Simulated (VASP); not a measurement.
# TePd (P1) in VASP: single point with PBEsol

Aim: the single point of TePd with PBEsol.

Program: VASP 6.6.1. These are calculated values, not measurements. Logs are shortened: lines on timing, memory, paths and dates and some standing lists are left out, and cuts for length are marked.

## Step 1: The cell of the first run

The typed cell holds 4 atoms: a = 4.173 Å, b = 4.206 Å, c = 5.766 Å, α = 90.69°, β = 89.98°, γ = 120.72°.

## Step 2: Single point, PBEsol

INCAR reads:

```
PREC     = Accurate       # precision mode
ENCUT    = 500            # plane-wave cutoff, eV
EDIFF    = 1E-6           # SCF threshold, eV
ISMEAR   = 0              # smearing method
SIGMA    = 0.1            # smearing width, eV
LREAL    = False          # projectors in reciprocal space
LASPH    = True           # aspherical terms in the spheres
NELM     = 120            # most SCF steps
ALGO     = Normal         # electronic algorithm
ISIF     = 2              # what is computed and relaxed
LWAVE    = False          # write WAVECAR
LCHARG   = False          # write CHGCAR
GGA      = PS             # functional
NBANDS   = 24             # bands
GGA_COMPAT= False
```

KPOINTS reads:

```
regular mesh
0
Gamma
  6 6 4
```

POSCAR reads:

```
TePd
1.0
    4.1730805353     -0.0108517797     -0.0100791845
   -2.1387962723      3.6211917014      0.0094941317
    0.0155670924     -0.0865829449      5.7655260358
Te Pd
2 2
Direct
    0.3538749865      0.6588920254      0.2503471870
    0.6659734950      0.3201693462      0.7500218506
   -0.0146525508     -0.0292793685      0.0107652604
    0.0034595544     -0.0104359217      0.4981852826
```

Potentials or basis: VASP PAW PBE potentials, release 64 (Te, Pd).

Started as:

```console
$ cat potpaw_PBE.64/Te/POTCAR potpaw_PBE.64/Pd/POTCAR > POTCAR
$ mpirun -np 1 vasp_std > vasp.out
```

OUTCAR:

```text
PREC = Accurate
   ENCUT = 500
   EDIFF = 1E-6
   ISMEAR = 0
   LREAL = False
   LASPH = True
   NELM = 120
   ISIF = 2
   GGA = PS

 ion  position               nearest neighbor table
   1  0.354  0.659  0.250-   3 2.66   4 2.73   4 2.83   3 2.83   3 2.85   4 2.85
   2  0.666  0.320  0.750-   3 2.77   4 2.78   4 2.82   4 2.84   3 2.87   3 2.88
   3  0.985  0.971  0.011-   1 2.66   2 2.77   4 2.81   1 2.83   1 2.85   2 2.87   2 2.88   4 2.96

   4  0.003  0.990  0.498-   1 2.73   2 2.78   3 2.81   2 2.82   1 2.83   2 2.84   1 2.85   3 2.96

  LATTYP: Found a triclinic cell.
 ALAT       =     4.2056591601
 B/A-ratio  =     0.9922598713
 C/A-ratio  =     1.3710566920
 COS(alpha) =     0.0003237553
 COS(beta)  =     0.0120446050
 COS(gamma) =     0.5107932495

  Lattice vectors:

 A1 = (   2.1387962723,  -3.6211917014,  -0.0094941317)
 A2 = (   4.1730805353,  -0.0108517797,  -0.0100791845)
 A3 = (   0.0155670924,  -0.0865829449,   5.7655260358)

Analysis of symmetry for initial positions (statically):
=====================================================================
 Subroutine PRICEL returns:
 Original cell was already a primitive cell.

 Routine SETGRP: Setting up the symmetry group for a
 triclinic supercell.

 Subroutine GETGRP returns: Found  1 space group operations
 (whereof  1 operations were pure point group operations)
 out of a pool of  2 trial point group operations.

The static configuration has the point symmetry C_1 .

Analysis of symmetry for dynamics (positions and initial velocities):
=====================================================================
 Subroutine PRICEL returns:
 Original cell was already a primitive cell.

 Routine SETGRP: Setting up the symmetry group for a
 triclinic supercell.

 Subroutine GETGRP returns: Found  1 space group operations
 (whereof  1 operations were pure point group operations)
 out of a pool of  2 trial point group operations.

The dynamic configuration has the point symmetry C_1 .

 Subroutine INISYM returns: Found  1 space group operations
 (whereof  1 operations are pure point group operations),
 and found     1 'primitive' translations

----------------------------------------------------------------------------------------

                                     Primitive cell

  volume of cell :      86.9942

  direct lattice vectors                    reciprocal lattice vectors
     4.173080535 -0.010851780 -0.010079184     0.240003316  0.141750059  0.001480695
    -2.138796272  3.621191701  0.009494132     0.000729231  0.276572009  0.004151411
     0.015567092 -0.086582945  5.765526036     0.000418368 -0.000207628  0.173440464

  length of vectors
     4.173106817  4.205659160  5.766197136     0.278741571  0.276604125  0.173441093

  position of ions in fractional coordinates (direct lattice)
     0.353874987  0.658892025  0.250347187
     0.665973495  0.320169346  0.750021851
     0.985347449  0.970720632  0.010765260
     0.003459554  0.989564078  0.498185283

  ion indices of the primitive-cell ions
   primitive index   ion index
                 1           1
                 2           2
                 3           3
                 4           4

----------------------------------------------------------------------------------------

 KPOINTS: regular mesh

Automatic generation of k-mesh.
 Grid dimensions read from file:
 generate k-points for:    6    6    4

 Generating k-lattice:

  Cartesian coordinates                     Fractional coordinates (reciprocal lattice)
     0.040000553  0.023625010  0.000246782     0.166666667  0.000000000  0.000000000
     0.000121539  0.046095335  0.000691902    -0.000000000  0.166666667 -0.000000000
     0.000104592 -0.000051907  0.043360116     0.000000000 -0.000000000  0.250000000

  Length of vectors
     0.046456928  0.046100688  0.043360273

  Shift w.r.t. Gamma in fractional coordinates (k-lattice)
     0.000000000  0.000000000  0.000000000

 Subroutine IBZKPT returns following result:
 ===========================================

 Found     76 irreducible k-points:

 Following reciprocal coordinates:
            Coordinates               Weight
  0.000000  0.000000  0.000000      1.000000
  0.166667  0.000000 -0.000000      2.000000
  0.333333 -0.000000 -0.000000      2.000000
  0.500000 -0.000000 -0.000000      1.000000
 -0.000000  0.166667  0.000000      2.000000
  0.166667  0.166667  0.000000      2.000000
[... 16 lines left out ...]
  0.333333  0.000000  0.250000      2.000000
  0.500000  0.000000  0.250000      2.000000
 [... further k-points ...]
   k-points           NKPTS =     76   k-points in BZ     NKDIM =     76   number of bands    NBANDS=     24
   number of dos      NEDOS =    301   number of ions     NIONS =      4
   total plane-waves  NPLWV =  40320
   dimension x,y,z NGX =    30 NGY =   32 NGZ =   42
   dimension x,y,z NGXF=    60 NGYF=   64 NGZF=   84
   ions per type =               2   2
   NGX,Y,Z   is equivalent  to a cutoff of  11.95, 12.65, 12.11 a.u.
   NGXF,Y,Z  is equivalent  to a cutoff of  23.90, 25.30, 24.22 a.u.
 SYSTEM =  unknown system
   PREC   = accura    normal or accurate (medium, high low for compatibility)
   ISTART =      0    job   : 0-new  1-cont  2-samecut
   ICHARG =      2    charge: 1-file 2-atom 10-const
   ISPIN  =      1    spin polarized calculation?
   LNONCOLLINEAR =      F non collinear calculations
   LSORBIT =      F    spin-orbit coupling
   LASPH  =      T    aspherical Exc in radial PAW
   ENCUT  =  500.0 eV  36.75 Ry    6.06 a.u.   7.61  7.67 10.51*2*pi/ulx,y,z
   NELM   =    120;   NELMIN=  2; NELMDL= -5     # of ELM steps
   EDIFF  = 0.1E-05   stopping-criterion for ELM
   LREAL  =      F    real-space projection
[... 7 lines left out ...]
   TEBEG  =    0.0;   TEEND  =   0.0 temperature during run
   PSTRESS=    0.0 pullay stress
   NELECT =      32.0000    total number of electrons
   NUPDOWN=      -1.0000    fix difference up-down
   EMIN   =  10.00;   EMAX   =-10.00  energy-range for DOS
   EFERMI =   0.00;   METHOD = LEGACY
   ISMEAR =     0;   SIGMA  =   0.10  broadening in eV -4-tet -1-fermi 0-gaus
   EFERMI_NEDOS =   21; number of points for ismear=-14 and -15
   IALGO  =     38    algorithm
   IMIX   =      4    mixing-type and parameters
     AMIX     =   0.40;   BMIX     =  1.00
     AMIX_MAG =   1.60;   BMIX_MAG =  1.00
  volume/ion in A,a.u.               =      21.75       146.77
  Fermi-wavevector in a.u.,A,eV,Ry     =   1.172991  2.216632 18.720367  1.375908
  Thomas-Fermi vector in A             =   2.309411
   LORBIT       =      0    0 simple, 1 ext, 2 COOP (PROOUT), +10 PAW based schemes
   GGA     = PS    functional components
   LHFCALC =     F    Hartree Fock is set to
   AEXX    =    0.0000 exact exchange contribution
   IVDW    =     0    specifies the selected vdW correction
   LEPSILON=     F    determine dielectric tensor
   LRPA    =     F    only Hartree local field effects (RPA)
 non-spin polarized calculation
 Gauss-broadening in eV      SIGMA  =   0.10
  energy-cutoff  :      500.00
  volume of cell :       86.99
 maximum number of plane-waves:      2227
   NGX = 15   NGY = 15   NGZ = 21

 number of electron      32.0000003 magnetization

 Free energy of the ion-electron system (eV)
  ---------------------------------------------------
  ext. energy  EPLUGINS =         0.00000000
  ---------------------------------------------------
  free energy    TOTEN  =       -20.40656488 eV

  energy without entropy =      -20.38841315  energy(sigma->0) =      -20.39748901

 E-fermi :   8.5856     XC(G=0): -11.1425

 val. band max:        8.5815382991   @ k =  -0.3333  -0.1667   0.2500
 cond. band min:       8.6097993437   @ k =  -0.3333   0.5000   0.2500
 fundamental gap:      0.0282610447
 Fermi energy:         8.5855876728

 k-point     1 :       0.0000    0.0000    0.0000
  band No.  band energies     occupation
      1      -4.6482      2.00000
      2      -2.4296      2.00000
      3       2.2775      2.00000
      4       3.3280      2.00000
      5       3.4549      2.00000
      6       4.3236      2.00000
[... 16 lines left out ...]
     23      16.6459      0.00000
     24      16.6743      0.00000

 k-point     2 :       0.1667    0.0000   -0.0000
  band No.  band energies     occupation
      1      -4.4020      2.00000
      2      -2.5017      2.00000
      3       2.6281      2.00000
      4       3.5378      2.00000
      5       3.5732      2.00000
      6       4.1474      2.00000
[... 16 lines left out ...]
     23      14.7821      0.00000
     24      15.3215      0.00000

 k-point     3 :       0.3333   -0.0000   -0.0000
  band No.  band energies     occupation
      1      -3.7714      2.00000
      2      -2.6860      2.00000
      3       2.8530      2.00000
      4       3.5534      2.00000
      5       3.6805      2.00000
      6       4.2083      2.00000
[... 16 lines left out ...]
     23      15.8840      0.00000
     24      17.0788      0.00000

 k-point     4 :       0.5000   -0.0000   -0.0000
  band No.  band energies     occupation
      1      -3.2359      2.00000
      2      -2.9217      2.00000
      3       2.0638      2.00000
      4       3.6776      2.00000
      5       4.0569      2.00000
      6       4.4666      2.00000
[... 16 lines left out ...]
     23      17.6947      0.00000
     24      18.5436      0.00000

 k-point     5 :      -0.0000    0.1667    0.0000
  band No.  band energies     occupation
      1      -4.4091      2.00000
      2      -2.4989      2.00000
      3       2.6107      2.00000
      4       3.4183      2.00000
      5       3.6334      2.00000
      6       4.1809      2.00000
[... 451 lines left out ...]
 k-point    22 :       0.1667    0.0000    0.2500
  band No.  band energies     occupation
      1      -4.1893      2.00000
      2      -2.8950      2.00000
      3       2.8907      2.00000
      4       3.7375      2.00000
      5       4.0374      2.00000
      6       4.2338      2.00000
[... 16 lines left out ...]
     23      15.0396      0.00000
     24      15.4806      0.00000

 k-point    23 :       0.3333    0.0000    0.2500
  band No.  band energies     occupation
      1      -3.6186      2.00000
      2      -2.8642      2.00000
      3       2.7772      2.00000
      4       3.1724      2.00000
      5       3.8367      2.00000
      6       4.4625      2.00000
[... 16 lines left out ...]
     23      15.7865      0.00000
     24      16.7427      0.00000

 k-point    24 :       0.5000    0.0000    0.2500
  band No.  band energies     occupation
      1      -3.1843      2.00000
      2      -2.9383      2.00000
      3       2.1810      2.00000
      4       3.4035      2.00000
      5       3.8268      2.00000
      6       4.4363      2.00000
[... 16 lines left out ...]
     23      16.1994      0.00000
     24      17.2193      0.00000

 [... further k-points ...]

------------------------ aborting loop because EDIFF is reached ----------------------------------------

  FORCE on cell =-STRESS in cart. coord.  units (eV):
  Direction    XX          YY          ZZ          XY          YZ          ZX
  --------------------------------------------------------------------------------------
  -------------------------------------------------------------------------------------
  Total       -1.2955896     -1.5197291     -2.2678271      0.3204751     -0.0327191     -0.0868570
  in kB      -23.8609494    -27.9889401    -41.7667045      5.9022082     -0.6025897     -1.5996506
  external PRESSURE =     -31.2055313 kB  Pullay stress =       0.0000000 kB

 VOLUME and BASIS-vectors are now :
 -----------------------------------------------------------------------------
  energy-cutoff  :      500.00
  volume of cell :       86.99
      direct lattice vectors                 reciprocal lattice vectors
     4.173080535 -0.010851780 -0.010079184     0.240003316  0.141750059  0.001480695
    -2.138796272  3.621191701  0.009494132     0.000729231  0.276572009  0.004151411
     0.015567092 -0.086582945  5.765526036     0.000418368 -0.000207628  0.173440464

 POSITION                                       TOTAL-FORCE (eV/Angst)
 -----------------------------------------------------------------------------------
      0.07141      2.36046      1.44607        -0.393161     -0.202384      0.120430
      2.10606      1.08723      4.32060         0.027959     -0.053366      0.042668
      2.03593      3.50354      0.06135         0.254927      0.216011     -0.486900
     -2.09428      3.54023      2.88166         0.110274      0.039739      0.323802
 -----------------------------------------------------------------------------------
    total drift:                                0.000643      0.000557     -0.000013

  FREE ENERGIE OF THE ION-ELECTRON SYSTEM (eV)
  ---------------------------------------------------
  free  energy   TOTEN  =       -20.4065648762 eV

  energy  without entropy=      -20.3884131515  energy(sigma->0) =      -20.39748901
```

Run time: 1.8 min. Hardware: 1 thread of Intel Xeon 8481C, shared host; peak memory 0.28 GiB.

What came out:

```yaml
Free_energy: -20.4066 eV
Pressure: -3.1 GPa
Largest_force: 0.591 eV/Å
Band_gap_on_the_k_mesh: zero (bands 16 and 17 overlap by 1.28 eV)
```

Forces on the atoms (eV/Å):
```
Te  -0.393 -0.202  0.120
Te   0.028 -0.053  0.043
Pd   0.255  0.216 -0.487
Pd   0.110  0.040  0.324
```

Stress tensor (GPa, compression positive):
```
-2.39  0.59 -0.16
 0.59 -2.80 -0.06
-0.16 -0.06 -4.18
```

Caveat: the cell stands under tension; the PAW data sets were made with another functional, which shifts forces and pressure a little; spin-orbit coupling is left out, which moves the levels of the heavy elements.

The gap in the log of VASP goes by the Fermi energy; the results here count the filled bands.